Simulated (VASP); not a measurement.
# Ba3Nb2ZnO9 (P-3m1) in VASP: electric field gradients with r2SCAN

Aim: the electric field gradients of Ba3Nb2ZnO9 with r2SCAN.

Everything below comes from runs of VASP 6.6.1. Logs are shortened: lines on timing, memory, paths and dates and some standing lists are left out, and cuts for length are marked.

## Step 1: The cell of the first run

The structure is trigonal, space group P-3m1 (No. 164). Conventional cell: a = 5.871 Å, b = 5.871 Å, c = 7.212 Å, α = 90.00°, β = 90.00°, γ = 120.00°. Ba (site symmetry 3m) has 12 O at 2.94 to 2.96 Å and 5 Nb at 3.52 to 3.69 Å and 3 Zn at 3.59 Å within 3.9 Å. Ba (site symmetry -3m) has 12 O at 2.92 to 2.94 Å and 2 Zn at 3.61 Å and 6 Nb at 3.62 Å within 3.8 Å. Within 2.6 Å of Nb (site symmetry 3m) lie 6 O at 1.95 to 2.12 Å. Within 2.9 Å of Zn (site symmetry -3m) lie 6 O at 2.16 Å. Within 2.6 Å of O (site symmetry m) lie 1 Nb at 1.95 Å and 1 Zn at 2.16 Å. Within 3.0 Å of O (site symmetry 2/m) lie 2 Nb at 2.12 Å and 8 O at 2.87 to 2.94 Å and 4 Ba at 2.94 to 2.95 Å.

## Step 2: Electric field gradients, r2SCAN

Input file POSCAR:

```
Ba3Nb2ZnO9
1.0
    5.8714273033      0.0000000000      0.0000000000
   -2.9357136516      5.0848052011      0.0000000000
    0.0000000000      0.0000000000      7.2118070000
Ba Nb Zn O
3 2 1 9
Direct
    0.6666666667      0.3333333333      0.3344530000
    0.3333333333      0.6666666667      0.6655470000
    0.0000000000      0.0000000000      0.0000000000
    0.3333333333      0.6666666667      0.1772650000
    0.6666666667      0.3333333333      0.8227350000
    0.0000000000      0.0000000000      0.5000000000
    0.8280100000      0.1719900000      0.6755100000
    0.8280100000      0.6560200000      0.6755100000
    0.3439800000      0.1719900000      0.6755100000
    0.6560200000      0.8280100000      0.3244900000
    0.1719900000      0.3439800000      0.3244900000
    0.1719900000      0.8280100000      0.3244900000
    0.5000000000      0.0000000000      0.0000000000
    0.0000000000      0.5000000000      0.0000000000
    0.5000000000      0.5000000000      0.0000000000
```

Input file INCAR.step1:

```
ALGO = Normal
EDIFF = 1E-4
ENCUT = 520
GGA = PE
ISMEAR = -1
LASPH = True
LCHARG = False
LREAL = Auto
LWAVE = True
NBANDS = 74
NELM = 100
PREC = Accurate
SIGMA = 0.02
```

Input file INCAR.step2:

```
ALGO = Normal
EDIFF = 1E-8
ENCUT = 520
ISIF = 2
ISMEAR = -1
ISTART = 1
LASPH = True
LCHARG = False
LEFG = True
LMIXTAU = True
LREAL = Auto
LWAVE = False
METAGGA = R2SCAN
NBANDS = 74
NELM = 100
PREC = Accurate
SIGMA = 0.02
```

Input file KPOINTS:

```
k-points
0
Gamma
  5 5 3
```

Potentials or basis: VASP PAW PBE potentials, release 64 (Ba_sv, Nb_sv, Zn, O).

Started as:

```
$ cat potpaw_PBE.64/Ba_sv/POTCAR potpaw_PBE.64/Nb_sv/POTCAR potpaw_PBE.64/Zn/POTCAR potpaw_PBE.64/O/POTCAR > POTCAR
$ cp INCAR.step1 INCAR
$ mpirun -np 1 vasp_std > vasp.out
$ cp INCAR.step2 INCAR
$ mpirun -np 1 vasp_std > vasp.out
```

OUTCAR:

```text
EDIFF = 1E-8
   ENCUT = 520
   ISIF = 2
   ISMEAR = -1
   ISTART = 1
   LASPH = True
   LREAL = Auto
   METAGGA = R2SCAN
   NELM = 100
   PREC = Accurate

 ion  position               nearest neighbor table
   1  0.667  0.333  0.334-  10 2.94  11 2.94  12 2.94  12 2.94  10 2.94  11 2.94  13 2.95  14 2.95
                            15 2.95   7 2.96   8 2.96   9 2.96   5 3.52   4 3.57   4 3.57   4 3.57
   2  0.333  0.667  0.666-   9 2.94   8 2.94   7 2.94   7 2.94   9 2.94   8 2.94  13 2.95  14 2.95
                            15 2.95  12 2.96  11 2.96  10 2.96   4 3.52   5 3.57   5 3.57   5 3.57
   3  0.000  0.000  0.000-   8 2.92  11 2.92   7 2.92  12 2.92   9 2.92  10 2.92  14 2.94  14 2.94
                            15 2.94  15 2.94  13 2.94  13 2.94   6 3.61   6 3.61   4 3.62   5 3.62
   4  0.333  0.667  0.177-  12 1.95  11 1.95  10 1.95  13 2.12  14 2.12  15 2.12   2 3.52   1 3.57
                             1 3.57   1 3.57   3 3.62   3 3.62   3 3.62   2 3.69
   5  0.667  0.333  0.823-   7 1.95   8 1.95   9 1.95  13 2.12  14 2.12  15 2.12   1 3.52   2 3.57
                             2 3.57   2 3.57   3 3.62   3 3.62   3 3.62   1 3.69
   6  0.000  0.000  0.500-   8 2.16  11 2.16   7 2.16  12 2.16   9 2.16  10 2.16   1 3.59   2 3.59
                             2 3.59   1 3.59   1 3.59   2 3.59   3 3.61   3 3.61
   7  0.828  0.172  0.676-   5 1.95   6 2.16   3 2.92   2 2.94   2 2.94   1 2.96
   8  0.828  0.656  0.676-   5 1.95   6 2.16   3 2.92   2 2.94   2 2.94   1 2.96
   9  0.344  0.172  0.676-   5 1.95   6 2.16   3 2.92   2 2.94   2 2.94   1 2.96
  10  0.656  0.828  0.324-   4 1.95   6 2.16   3 2.92   1 2.94   1 2.94   2 2.96
  11  0.172  0.344  0.324-   4 1.95   6 2.16   3 2.92   1 2.94   1 2.94   2 2.96
  12  0.172  0.828  0.324-   4 1.95   6 2.16   3 2.92   1 2.94   1 2.94   2 2.96
  13  0.500  0.000  0.000-   4 2.12   5 2.12   3 2.94   3 2.94   1 2.95   2 2.95
  14  0.000  0.500  0.000-   4 2.12   5 2.12   3 2.94   3 2.94   1 2.95   2 2.95
  15  0.500  0.500  0.000-   4 2.12   5 2.12   3 2.94   3 2.94   1 2.95   2 2.95

  LATTYP: Found a hexagonal cell.
 ALAT       =     5.8714273033
 C/A-ratio  =     1.2282885621

  Lattice vectors:

 A1 = (   5.8714273033,   0.0000000000,   0.0000000000)
 A2 = (  -2.9357136516,   5.0848052011,   0.0000000000)
 A3 = (   0.0000000000,   0.0000000000,   7.2118070000)

Analysis of symmetry for initial positions (statically):
=====================================================================
 Subroutine PRICEL returns:
 Original cell was already a primitive cell.

 Routine SETGRP: Setting up the symmetry group for a
 hexagonal supercell.

 Subroutine GETGRP returns: Found 12 space group operations
 (whereof 12 operations were pure point group operations)
 out of a pool of 24 trial point group operations.

The static configuration has the point symmetry D_3d.

Analysis of symmetry for dynamics (positions and initial velocities):
=====================================================================
 Subroutine PRICEL returns:
 Original cell was already a primitive cell.

 Routine SETGRP: Setting up the symmetry group for a
 hexagonal supercell.

 Subroutine GETGRP returns: Found 12 space group operations
 (whereof 12 operations were pure point group operations)
 out of a pool of 24 trial point group operations.

The dynamic configuration has the point symmetry D_3d.

 Subroutine INISYM returns: Found 12 space group operations
 (whereof 12 operations are pure point group operations),
 and found     1 'primitive' translations

----------------------------------------------------------------------------------------

                                     Primitive cell

  volume of cell :     215.3090

  direct lattice vectors                    reciprocal lattice vectors
     5.871427303  0.000000000  0.000000000     0.170316338  0.098332184  0.000000000
    -2.935713652  5.084805201  0.000000000     0.000000000  0.196664368  0.000000000
     0.000000000  0.000000000  7.211807000     0.000000000  0.000000000  0.138661503

  length of vectors
     5.871427303  5.871427303  7.211807000     0.196664368  0.196664368  0.138661503

  position of ions in fractional coordinates (direct lattice)
     0.666666667  0.333333333  0.334453000
     0.333333333  0.666666667  0.665547000
     0.000000000  0.000000000  0.000000000
     0.333333333  0.666666667  0.177265000
     0.666666667  0.333333333  0.822735000
     0.000000000  0.000000000  0.500000000
     0.828010000  0.171990000  0.675510000
     0.828010000  0.656020000  0.675510000
     0.343980000  0.171990000  0.675510000
     0.656020000  0.828010000  0.324490000
     0.171990000  0.343980000  0.324490000
     0.171990000  0.828010000  0.324490000
     0.500000000  0.000000000  0.000000000
     0.000000000  0.500000000  0.000000000
[... 100 lines left out ...]
  Fermi-wavevector in a.u.,A,eV,Ry     =   1.354693  2.559998 24.969301  1.835192
  Thomas-Fermi vector in A             =   2.481843
   LORBIT       =      0    0 simple, 1 ext, 2 COOP (PROOUT), +10 PAW based schemes
   METAGGA = R2SCAN    functional components
   LHFCALC =     F    Hartree Fock is set to
   AEXX    =    0.0000 exact exchange contribution
   IVDW    =     0    specifies the selected vdW correction
   LEPSILON=     F    determine dielectric tensor
   LRPA    =     F    only Hartree local field effects (RPA)
 non-spin polarized calculation
  energy-cutoff  :      520.00
  volume of cell :      215.31
 maximum number of plane-waves:      5823
 NGX is ok and might be reduce to    48
   NGX = 21   NGY = 21   NGZ = 27

 number of electron     121.9999979 magnetization

 Free energy of the ion-electron system (eV)
  ---------------------------------------------------
  ext. energy  EPLUGINS =         0.00000000
  ---------------------------------------------------
  free energy    TOTEN  =      -236.65891927 eV

  energy without entropy =     -236.65891927  energy(sigma->0) =     -236.65891927

 E-fermi :   3.2380     XC(G=0): -11.4374

 val. band max:        2.7294682154   @ k =   0.0000   0.2000   0.3333
 cond. band min:       5.9145315254   @ k =   0.0000   0.0000   0.0000
 fundamental gap:      3.1850633100
 Fermi energy:         3.2380281878

 k-point     1 :       0.0000    0.0000    0.0000
  band No.  band energies     occupation
      1     -53.6789      2.00000
      2     -53.6773      2.00000
      3     -29.0839      2.00000
      4     -29.0839      2.00000
      5     -29.0834      2.00000
      6     -29.0510      2.00000
[... 901 lines left out ...]
     72      10.4296      0.00000
     73      10.5898      0.00000
 [bands above 73 left out]

------------------------ aborting loop because EDIFF is reached ----------------------------------------

  FORCE on cell =-STRESS in cart. coord.  units (eV):
  Direction    XX          YY          ZZ          XY          YZ          ZX
  --------------------------------------------------------------------------------------
  -------------------------------------------------------------------------------------
  Total       -7.8896764     -7.8896764     -7.6293653     -0.0000000      0.0000000      0.0000000
  in kB      -58.7094035    -58.7094035    -56.7723521     -0.0000000      0.0000000      0.0000000
  external PRESSURE =     -58.0637197 kB  Pullay stress =       0.0000000 kB

 VOLUME and BASIS-vectors are now :
 -----------------------------------------------------------------------------
  energy-cutoff  :      520.00
  volume of cell :      215.31
      direct lattice vectors                 reciprocal lattice vectors
     5.871427303  0.000000000  0.000000000     0.170316338  0.098332184  0.000000000
    -2.935713652  5.084805201  0.000000000     0.000000000  0.196664368  0.000000000
     0.000000000  0.000000000  7.211807000     0.000000000  0.000000000  0.138661503

 POSITION                                       TOTAL-FORCE (eV/Angst)
 -----------------------------------------------------------------------------------
      2.93571      1.69494      2.41201         0.000000      0.000000      0.034926
     -0.00000      3.38987      4.79980         0.000000      0.000000     -0.034926
      0.00000      0.00000      0.00000         0.000000      0.000000     -0.000000
     -0.00000      3.38987      1.27840         0.000000      0.000000      0.483939
      2.93571      1.69494      5.93341         0.000000      0.000000     -0.483939
      0.00000      0.00000      3.60590         0.000000      0.000000     -0.000000
      4.35669      0.87454      4.87165        -0.468511      0.270495      0.345372
      2.93571      3.33573      4.87165        -0.000000     -0.540990      0.345372
      1.51474      0.87454      4.87165         0.468511      0.270495      0.345372
      1.42097      4.21027      2.34016        -0.468511     -0.270495     -0.345372
      0.00000      1.74907      2.34016         0.000000      0.540990     -0.345372
     -1.42097      4.21027      2.34016         0.468511     -0.270495     -0.345372
      2.93571      0.00000      0.00000         0.000000      0.000000     -0.000000
     -1.46786      2.54240      0.00000         0.000000      0.000000     -0.000000
      1.46786      2.54240      0.00000         0.000000      0.000000     -0.000000
 -----------------------------------------------------------------------------------
    total drift:                               -0.000000      0.000000      0.000000

  FREE ENERGIE OF THE ION-ELECTRON SYSTEM (eV)
  ---------------------------------------------------
  free  energy   TOTEN  =      -236.6589192715 eV

  energy  without entropy=     -236.6589192715  energy(sigma->0) =     -236.65891927

 Electric field gradients (V/A^2)
---------------------------------------------------------------------
 ion       V_xx      V_yy      V_zz      V_xy      V_xz      V_yz
---------------------------------------------------------------------
   1      -2.368    -2.368     4.736    -0.001    -0.000     0.000
   2      -2.368    -2.368     4.736    -0.001    -0.000     0.000
   3       1.940     1.939    -3.878    -0.001    -0.000     0.000
   4      -4.163    -4.163     8.326     0.001    -0.000     0.000
   5      -4.163    -4.163     8.326     0.001    -0.000     0.000
   6       1.605     1.613    -3.219     0.007     0.000    -0.000
   7       1.335    -6.288     4.952    -6.602   -13.171     7.605
   8     -10.101     5.149     4.952     0.001     0.000   -15.209
   9       1.336    -6.287     4.952     6.604    13.171     7.604
  10       1.336    -6.287     4.952     6.604    13.171     7.604
  11     -10.101     5.149     4.952     0.001     0.000   -15.209
  12       1.335    -6.288     4.952    -6.602   -13.171     7.605
  13     -11.823    17.239    -5.417     0.002    -0.000   -11.813
  14       9.972    -4.555    -5.417    12.585    10.231     5.907
  15       9.973    -4.556    -5.416   -12.582   -10.231     5.907
---------------------------------------------------------------------

 Electric field gradients after diagonalization (V/A^2)
 (convention: |V_zz| > |V_xx| > |V_yy|)
----------------------------------------------------------------------
 ion       V_xx      V_yy      V_zz     asymmetry (V_yy - V_xx)/ V_zz
----------------------------------------------------------------------
   1      -2.369    -2.367     4.736       0.000
   2      -2.369    -2.367     4.736       0.000
   3       1.940     1.938    -3.878       0.000
   4      -4.164    -4.162     8.326       0.000
   5      -4.164    -4.162     8.326       0.000
   6       1.618     1.601    -3.219       0.005
   7     -10.160   -10.099    20.259       0.003
   8     -10.159   -10.101    20.260       0.003
   9     -10.159   -10.101    20.260       0.003
  10     -10.159   -10.101    20.260       0.003
  11     -10.159   -10.101    20.260       0.003
  12     -10.160   -10.099    20.259       0.003
  13     -11.823   -10.456    22.278       0.061
  14     -11.823   -10.456    22.278       0.061
  15     -11.821   -10.456    22.276       0.061
----------------------------------------------------------------------

           NMR quadrupolar parameters

 Cq : quadrupolar parameter    Cq=e*Q*V_zz/h
 eta: asymmetry parameters     (V_yy - V_xx)/ V_zz
 Q  : nuclear electric quadrupole moment in mb (millibarn)
----------------------------------------------------------------------
 ion       Cq(MHz)       eta       Q (mb)
----------------------------------------------------------------------
   1       0.011       0.000       1.000
   2       0.011       0.000       1.000
   3      -0.009       0.000       1.000
   4       0.020       0.000       1.000
   5       0.020       0.000       1.000
   6      -0.008       0.005       1.000
   7       0.049       0.003       1.000
   8       0.049       0.003       1.000
   9       0.049       0.003       1.000
  10       0.049       0.003       1.000
  11       0.049       0.003       1.000
  12       0.049       0.003       1.000
  13       0.054       0.061       1.000
  14       0.054       0.061       1.000
  15       0.054       0.061       1.000
----------------------------------------------------------------------
```

Wall time 25 min (1 thread of Intel Xeon Platinum 8175M at 2.50GHz (Skylake/Cascade Lake), shared host); peak memory 0.46 GiB.

Results:

```
Free energy                             : -236.6589 eV
Pressure                                : -5.8 GPa
Largest force                           : 0.642 eV/Å
Band gap on the k mesh                  : 3.19 eV (least direct gap 3.35 eV)
Largest electric field gradient by atom : Ba +4.7, -3.9 (each value once); Nb +8.3; Zn -3.2; O +20.3, +22.3 (each value once) V/Å²
```

Forces on the atoms (eV/Å):
```
Ba   0.000  0.000  0.035
Ba   0.000  0.000 -0.035
Ba   0.000  0.000  0.000
Nb   0.000  0.000  0.484
Nb   0.000  0.000 -0.484
Zn   0.000  0.000  0.000
O   -0.469  0.270  0.345
O    0.000 -0.541  0.345
O    0.469  0.270  0.345
O   -0.469 -0.270 -0.345
O    0.000  0.541 -0.345
O    0.469 -0.270 -0.345
O    0.000  0.000  0.000
O    0.000  0.000  0.000
O    0.000  0.000  0.000
```

Stress tensor (GPa, compression positive):
```
-5.87  0.00  0.00
 0.00 -5.87  0.00
 0.00  0.00 -5.68
```

Levels at points of the mesh, in eV from the valence-band top:
| k point | band 58 | band 59 | band 60 | band 61 | band 62 | band 63 | band 64 | band 65 |
| --- | --- | --- | --- | --- | --- | --- | --- | --- |
| (0.00, 0.00, 0.00) | -0.35 | -0.27 | -0.27 | -0.16 | 3.19 | 3.34 | 3.34 | 4.74 |

Electric field gradients, principal values (V/Å²):
```csv
atom,least,middle,greatest (by size)
1 Ba,-2.367,-2.369,4.736
2 Ba,-2.367,-2.369,4.736
3 Ba,1.938,1.940,-3.878
4 Nb,-4.162,-4.164,8.326
5 Nb,-4.162,-4.164,8.326
6 Zn,1.601,1.618,-3.219
7 O,-10.099,-10.160,20.259
8 O,-10.101,-10.159,20.260
9 O,-10.101,-10.159,20.260
10 O,-10.101,-10.159,20.260
11 O,-10.101,-10.159,20.260
12 O,-10.099,-10.160,20.259
13 O,-10.456,-11.823,22.278
14 O,-10.456,-11.823,22.278
15 O,-10.456,-11.821,22.276
```

Caveat: the cell stands under tension; without QUAD_EFG the Cq values of the log hold for a quadrupole moment of 1 mb, not for the nuclei; the PAW data sets were made with another functional, which shifts forces and pressure a little; spin-orbit coupling is left out, which moves the levels of the heavy elements; an odd mesh through Γ misses points on the zone boundary, where band edges can lie.
